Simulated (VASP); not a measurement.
# Si15TeC15 (a cell with a defect) in VASP: notebook

Si15TeC15 (a cell with a defect) is run at these levels: LDA; tasks: single point.

Everything below comes from runs of VASP 6.6.1. Logs are shortened: lines on timing, memory, paths and dates and some standing lists are left out, and cuts for length are marked.

**1. The cell of the first run**

The cell holds a defect, 31 atoms: a = 7.586 Å, b = 7.586 Å, c = 7.586 Å, α = 109.47°, β = 109.47°, γ = 109.47°.

**2. Single point, LDA**

INCAR reads:

```
ALGO = Normal
EDIFF = 1E-6
ENCUT = 520
GGA = CA
GGA_COMPAT = False
ISIF = 2
ISMEAR = -1
LASPH = True
LCHARG = False
LREAL = Auto
LWAVE = False
NBANDS = 84
NELECT = 124.0
NELM = 120
PREC = Accurate
SIGMA = 0.01
```

KPOINTS reads:

```
Automatic mesh
0
Gamma
  1 1 1
  0.25 0.25 0.25
```

POSCAR reads:

```
Si15TeC15
1.0
   -4.3797049987      4.3797049987     -4.3797049987
    4.3797049987      4.3797049987      4.3797049987
    4.3797049987     -4.3797049987     -4.3797049987
Si Te C
15 1 15
Direct
   -0.0179632778     -0.0201899299      0.7270253402
   -0.0094963594      0.2408157907      0.4954225977
   -0.0094832264      0.4944602336      0.2417853462
   -0.0179684837      0.7260493329     -0.0192168390
    0.2430724657     -0.0117414068      0.4954347148
    0.2430637083      0.4944609366     -0.0107482145
    0.2419360683      0.7404884405      0.7414643022
    0.4966886672     -0.0117391788      0.2417941854
    0.4966894545      0.2408155665     -0.0107565747
    0.4981673589      0.4959308437      0.7499001284
    0.4981774482      0.7488923336      0.4969163768
    0.7282972585     -0.0202099825     -0.0192322895
    0.7427535059      0.2397282718      0.7414842988
    0.7511557812      0.4959220167      0.4968954069
    0.7427320596      0.7404915052      0.2406872625
    0.2335614885      0.2313121273      0.2323127362
   -0.0078335638      0.2392320210      0.7468576498
   -0.0037913671      0.4921617505      0.4931172484
   -0.0078423378      0.7458820657      0.2401988951
    0.2414403273     -0.0101017866      0.7468434826
    0.2478961452      0.2456482869      0.5178670803
    0.2478901816      0.5168495583      0.2466129525
    0.2414369795      0.7458674063     -0.0091215122
    0.4944152397     -0.0060396108      0.4931459872
    0.5191194707      0.2456471304      0.2466218836
    0.4943967933      0.4921612696     -0.0050476964
    0.4873083413      0.7360475011      0.7370405108
    0.7481005431     -0.0101067977      0.2401899063
    0.7481120697      0.2392273308     -0.0091157631
    0.7382854968      0.4850761957      0.7370175472
    0.7383095401      0.7360546921      0.4860600041
```

Potentials or basis: VASP PAW LDA potentials, release 64 (Si, Te, C).

Run with:

```bash
cat potpaw_LDA.64/Si/POTCAR potpaw_LDA.64/Te/POTCAR potpaw_LDA.64/C/POTCAR > POTCAR
mpirun -np 1 vasp_std > vasp.out
```

OUTCAR:

```text
EDIFF = 1E-6
   ENCUT = 520
   GGA = CA
   ISIF = 2
   ISMEAR = -1
   LASPH = True
   LREAL = Auto
   NELECT = 124.0
   NELM = 120
   PREC = Accurate

 ion  position               nearest neighbor table
   1  0.982  0.980  0.727-  31 1.84  20 1.90  17 1.90  11 3.00  14 3.00  15 3.01   2 3.05   5 3.05
                            13 3.09   7 3.09  16 3.13  12 3.14   4 3.14
   2  0.991  0.241  0.495-  21 1.89  28 1.89  18 1.90  17 1.91   1 3.05  13 3.06   8 3.06   6 3.06
                            14 3.06   7 3.10  15 3.10   5 3.13  16 3.14   3 3.14  10 3.14
   3  0.991  0.494  0.242-  22 1.89  29 1.89  18 1.90  19 1.91   4 3.05  15 3.06   5 3.06   9 3.06
                            14 3.06   7 3.10  13 3.10   6 3.13  16 3.14   2 3.14  11 3.14
   4  0.982  0.726  0.981-  30 1.84  19 1.90  23 1.90  10 3.00  14 3.00  13 3.01   3 3.05   6 3.05
                            15 3.09   7 3.09  16 3.13  12 3.14   1 3.14
   5  0.243  0.988  0.495-  21 1.89  19 1.89  24 1.90  20 1.91   1 3.05   7 3.06   3 3.06   9 3.06
                            11 3.06  13 3.10  15 3.10   2 3.13  16 3.14   8 3.14  10 3.14
   6  0.243  0.494  0.989-  22 1.89  17 1.89  26 1.90  23 1.91   4 3.05   7 3.06   8 3.06   2 3.06
                            10 3.06  15 3.10  13 3.10   3 3.13  16 3.14   9 3.14  11 3.14
   7  0.242  0.740  0.741-  18 1.88  20 1.88  23 1.88  27 1.88  12 3.01  14 3.04   5 3.06   6 3.06
                             1 3.09   4 3.09   2 3.10   3 3.10   9 3.10   8 3.10  10 3.10  11 3.10
   8  0.497  0.988  0.242-  25 1.89  23 1.89  24 1.90  28 1.91  12 3.05  15 3.06   6 3.06   2 3.06
                            11 3.06  13 3.10   7 3.10   9 3.13  16 3.14   5 3.14  14 3.14
   9  0.497  0.241  0.989-  25 1.89  20 1.89  26 1.90  29 1.91  12 3.05  13 3.06   5 3.06   3 3.06
[... 16 lines left out ...]
  18  0.996  0.492  0.493-   7 1.88  14 1.88   3 1.90   2 1.90
  19  0.992  0.746  0.240-  15 1.88   5 1.89   4 1.90   3 1.91
  20  0.241  0.990  0.747-   7 1.88   9 1.89   1 1.90   5 1.91
  21  0.248  0.246  0.518-  10 1.86   2 1.89   5 1.89  16 2.10
  22  0.248  0.517  0.247-  11 1.86   6 1.89   3 1.89  16 2.10
  23  0.241  0.746  0.991-   7 1.88   8 1.89   4 1.90   6 1.91
  24  0.494  0.994  0.493-  13 1.88  11 1.88   5 1.90   8 1.90
  25  0.519  0.246  0.247-  14 1.86   9 1.89   8 1.89  16 2.10
  26  0.494  0.492  0.995-  15 1.88  10 1.88   6 1.90   9 1.90
  27  0.487  0.736  0.737-  12 1.84  10 1.88  11 1.88   7 1.88
  28  0.748  0.990  0.240-  15 1.88   2 1.89  12 1.90   8 1.91
  29  0.748  0.239  0.991-  13 1.88   3 1.89  12 1.90   9 1.91
  30  0.738  0.485  0.737-   4 1.84  14 1.88  10 1.88  13 1.88
  31  0.738  0.736  0.486-   1 1.84  14 1.88  11 1.88  15 1.88

  LATTYP: Found a body centered cubic cell.
 ALAT       =     8.7594099974

  Lattice vectors:

 A1 = (  -4.3797049987,   4.3797049987,  -4.3797049987)
 A2 = (   4.3797049987,   4.3797049987,   4.3797049987)
 A3 = (   4.3797049987,  -4.3797049987,  -4.3797049987)

Analysis of symmetry for initial positions (statically):
=====================================================================
 Subroutine PRICEL returns:
 Original cell was already a primitive cell.

 Routine SETGRP: Setting up the symmetry group for a
[... 171 lines left out ...]
   IALGO  =     38    algorithm
   IMIX   =      4    mixing-type and parameters
     AMIX     =   0.40;   BMIX     =  1.00
     AMIX_MAG =   1.60;   BMIX_MAG =  1.00
  volume/ion in A,a.u.               =      10.84        73.15
  Fermi-wavevector in a.u.,A,eV,Ry     =   1.174223  2.218959 18.759704  1.378799
  Thomas-Fermi vector in A             =   2.310623
   LORBIT       =      0    0 simple, 1 ext, 2 COOP (PROOUT), +10 PAW based schemes
   GGA     = CA    functional components
   LHFCALC =     F    Hartree Fock is set to
   AEXX    =    0.0000 exact exchange contribution
   IVDW    =     0    specifies the selected vdW correction
   LEPSILON=     F    determine dielectric tensor
   LRPA    =     F    only Hartree local field effects (RPA)
 non-spin polarized calculation
  energy-cutoff  :      520.00
  volume of cell :      336.04
 maximum number of plane-waves:      9024
 NGX is ok and might be reduce to    56
   NGX = 29   NGY = 29   NGZ = 29

 number of electron     124.0000000 magnetization

 Free energy of the ion-electron system (eV)
  ---------------------------------------------------
  ext. energy  EPLUGINS =         0.00000000
  ---------------------------------------------------
  free energy    TOTEN  =      -264.21264560 eV

  energy without entropy =     -264.21264560  energy(sigma->0) =     -264.21264560

 E-fermi :   9.3317     XC(G=0): -11.4223

 val. band max:        9.0229070480   @ k =   0.2500   0.2500   0.2500
 cond. band min:      10.1847423386   @ k =   0.2500   0.2500   0.2500
 fundamental gap:      1.1618352906
 Fermi energy:         9.3317096694

 k-point     1 :       0.2500    0.2500    0.2500
  band No.  band energies     occupation
      1      -6.7839      2.00000
      2      -5.9352      2.00000
      3      -5.9351      2.00000
      4      -5.7065      2.00000
      5      -3.9879      2.00000
      6      -3.4952      2.00000
[... 66 lines left out ...]
     73      12.1144      0.00000
     74      12.2378      0.00000
 [bands above 74 left out]

------------------------ aborting loop because EDIFF is reached ----------------------------------------

  FORCE on cell =-STRESS in cart. coord.  units (eV):
  Direction    XX          YY          ZZ          XY          YZ          ZX
  --------------------------------------------------------------------------------------
  -------------------------------------------------------------------------------------
  Total      -27.2584188    -27.2412566    -27.2316559      6.1691206     -6.1799835     -6.1815784
  in kB     -129.9620859   -129.8802607   -129.8344864     29.4129968    -29.4647888    -29.4723928
  external PRESSURE =    -129.8922777 kB  Pullay stress =       0.0000000 kB

 VOLUME and BASIS-vectors are now :
 -----------------------------------------------------------------------------
  energy-cutoff  :      520.00
  volume of cell :      336.04
      direct lattice vectors                 reciprocal lattice vectors
    -4.379704999  4.379704999 -4.379704999     0.000000000  0.114162940 -0.114162940
     4.379704999  4.379704999  4.379704999     0.114162940  0.114162940  0.000000000
     4.379704999 -4.379704999 -4.379704999     0.114162940  0.000000000 -0.114162940

 POSITION                                       TOTAL-FORCE (eV/Angst)
 -----------------------------------------------------------------------------------
      3.17440      5.40815     -3.19391        -0.095925      0.124956      0.098594
     -1.11361      3.22301     -5.45322        -0.011431      0.003105     -0.011469
     -1.11363      5.44481     -3.23153        -0.011473      0.010322     -0.006999
      3.17441      3.18535     -5.41667        -0.098985     -0.098266     -0.123965
      5.43355      3.22301      1.09384         0.011945      0.003625      0.009701
      5.43368     -1.10249     -3.23159         0.009637     -0.008149     -0.004266
[... 23 lines left out ...]
      2.11894      2.13004     -4.33690         0.022352      0.019745      0.005628
      2.11892      4.32848     -2.13867         0.020377     -0.005016     -0.017826
 -----------------------------------------------------------------------------------
    total drift:                                0.040325      0.002069      0.011813

  FREE ENERGIE OF THE ION-ELECTRON SYSTEM (eV)
  ---------------------------------------------------
  free  energy   TOTEN  =      -264.2126455991 eV

  energy  without entropy=     -264.2126455991  energy(sigma->0) =     -264.21264560
```

Run time: 84 s. Hardware: 1 thread of Intel Xeon (Emerald Rapids), shared host; peak memory 0.33 GiB.

Results:

```
Free energy   : -264.2126 eV
Largest force : 0.187 eV/Å
```

Forces on the atoms (eV/Å):
```
Si  -0.096  0.125  0.099
Si  -0.011  0.003 -0.011
Si  -0.011  0.010 -0.007
Si  -0.099 -0.098 -0.124
Si   0.012  0.004  0.010
Si   0.010 -0.008 -0.004
Si  -0.005  0.007 -0.008
Si   0.001  0.012  0.009
Si   0.002 -0.010 -0.010
Si  -0.021 -0.035  0.017
Si  -0.016 -0.018  0.034
Si   0.125 -0.094  0.097
Si   0.007  0.005  0.008
Si  -0.034 -0.018  0.016
Si   0.009 -0.007 -0.007
Te   0.079  0.077 -0.075
C   -0.007 -0.001  0.020
C    0.028 -0.001  0.001
C   -0.005 -0.020  0.001
C   -0.023  0.000  0.001
C   -0.012  0.053  0.020
C   -0.010 -0.018 -0.055
C   -0.021 -0.001 -0.001
C    0.005  0.005 -0.030
C    0.057 -0.016  0.014
C    0.001  0.031 -0.005
C   -0.004  0.020 -0.016
C   -0.001 -0.017  0.003
C   -0.002 -0.006  0.018
C    0.022  0.020  0.006
C    0.020 -0.005 -0.018
```

Caveat: the k points lie up to 1.01 Å⁻¹ apart, too coarse for converged energies, forces and pressures; the cell carries a net charge on a neutralising background, which shifts energy and pressure; the cell is charged against a uniform background, so pressure and absolute levels hang on convention; spin-orbit coupling is left out, which moves the levels of the heavy elements.

**3. Single point, LDA**

INCAR reads:

```
ALGO = Normal ; EDIFF = 1E-6
ENCUT = 520 ; GGA = CA
GGA_COMPAT = False ; ISIF = 2
ISMEAR = -1 ; LASPH = True
LCHARG = True ; LELF = True
LREAL = Auto ; LVHAR = True
LWAVE = False ; NBANDS = 84
NELM = 120 ; PREC = Accurate
SIGMA = 0.01
```

KPOINTS is that of step 2.

POSCAR reads:

```
Si15TeC15
1.0
   -4.3797049987      4.3797049987     -4.3797049987
    4.3797049987      4.3797049987      4.3797049987
    4.3797049987     -4.3797049987     -4.3797049987
Si Te C
15 1 15
Direct
    0.0076416657      0.0065593651      0.7335949116
   -0.0057985933      0.2450965550      0.4959625329
   -0.0058306039      0.4949170921      0.2461458754
    0.0077108701      0.7325900572      0.0076306944
    0.2462860704     -0.0069132017      0.4960441666
    0.2462859030      0.4949742172     -0.0058572436
    0.2459156103      0.7435218716      0.7445451631
    0.4961614383     -0.0069427800      0.2461606792
    0.4960985078      0.2451008761     -0.0059303279
    0.4933307859      0.4922409316      0.7421958328
    0.4933250384      0.7410863130      0.4932487819
    0.7337394052      0.0065819871      0.0075912192
    0.7446732105      0.2448186144      0.7445554881
    0.7422691392      0.4922297841      0.4932374821
    0.7446595169      0.7435084652      0.2458257006
    0.1372459675      0.1360538901      0.1371428522
   -0.0065114790      0.2499228682      0.7420087278
   -0.0045844752      0.4936361988      0.4946837277
   -0.0065037801      0.7409862417      0.2509405547
    0.2510103576     -0.0076540238      0.7420450692
    0.2392423227      0.2381292378      0.5047363028
    0.2392161277      0.5036426617      0.2391398170
    0.2510047887      0.7409786155     -0.0066355855
    0.4947408465     -0.0057360001      0.4946279640
    0.5049169031      0.2380756368      0.2391109909
    0.4947858065      0.4936294566     -0.0046810055
    0.4994764064      0.7460459314      0.7470707243
    0.7421571518     -0.0076826838      0.2509217277
    0.7421142330      0.2499054115     -0.0066337458
    0.7472378657      0.4984806989      0.7471352386
    0.7471262012      0.7459925043      0.4993502393
```

Potentials or basis: VASP PAW LDA potentials, release 64 (Si, Te, C).

Run with:

```bash
cat potpaw_LDA.64/Si/POTCAR potpaw_LDA.64/Te/POTCAR potpaw_LDA.64/C/POTCAR > POTCAR
mpirun -np 1 vasp_std > vasp.out
```

It used 96 s of CPU time on 1 thread of Intel Xeon 8481C, with other jobs on the host.

Results (log left out):

```yaml
Free_energy: -244.8925 eV
Pressure: -1.5 GPa
Largest_force: 0.101 eV/Å
Band_gap_on_the_k_mesh: 0.77 eV
```

Forces in eV/Å, atoms in the order of the input:
```
Si  -0.046  0.071  0.040
Si   0.018 -0.006 -0.027
Si   0.015  0.034  0.008
Si  -0.046 -0.043 -0.073
Si   0.026 -0.009 -0.006
Si   0.027  0.012  0.013
Si   0.011  0.000 -0.005
Si  -0.007  0.023 -0.005
Si  -0.002  0.010 -0.027
Si  -0.015  0.011  0.009
Si  -0.008 -0.005 -0.004
Si   0.069 -0.046  0.043
Si   0.004  0.004 -0.008
Si   0.005 -0.013  0.006
Si  -0.001  0.011 -0.005
Te   0.036  0.039 -0.034
C   -0.033  0.007 -0.018
C   -0.013  0.003 -0.003
C   -0.030  0.014 -0.014
C    0.015  0.010  0.034
C    0.013 -0.097 -0.020
C    0.018  0.017  0.098
C    0.017 -0.029 -0.019
C    0.004  0.005  0.002
C   -0.089  0.013 -0.014
C    0.005 -0.012 -0.002
C    0.026 -0.013  0.014
C    0.008  0.017  0.034
C    0.004 -0.031 -0.017
C   -0.021 -0.025 -0.016
C   -0.010  0.028  0.016
```

Stress tensor (GPa, compression positive):
```
-1.49 -5.28  5.27
-5.28 -1.49  5.27
 5.27  5.27 -1.49
```

Levels at points of the mesh, in eV from the valence-band top:
| k point | band 61 | band 62 | band 63 | band 64 | band 65 | band 66 |
| --- | --- | --- | --- | --- | --- | --- |
| (0.25, 0.25, 0.25) | -1.49 | 0.00 | 0.00 | 0.77 | 2.19 | 2.19 |

Caveat: the k points lie up to 1.01 Å⁻¹ apart, too coarse for converged energies, forces and pressures; spin-orbit coupling is left out, which moves the levels of the heavy elements.
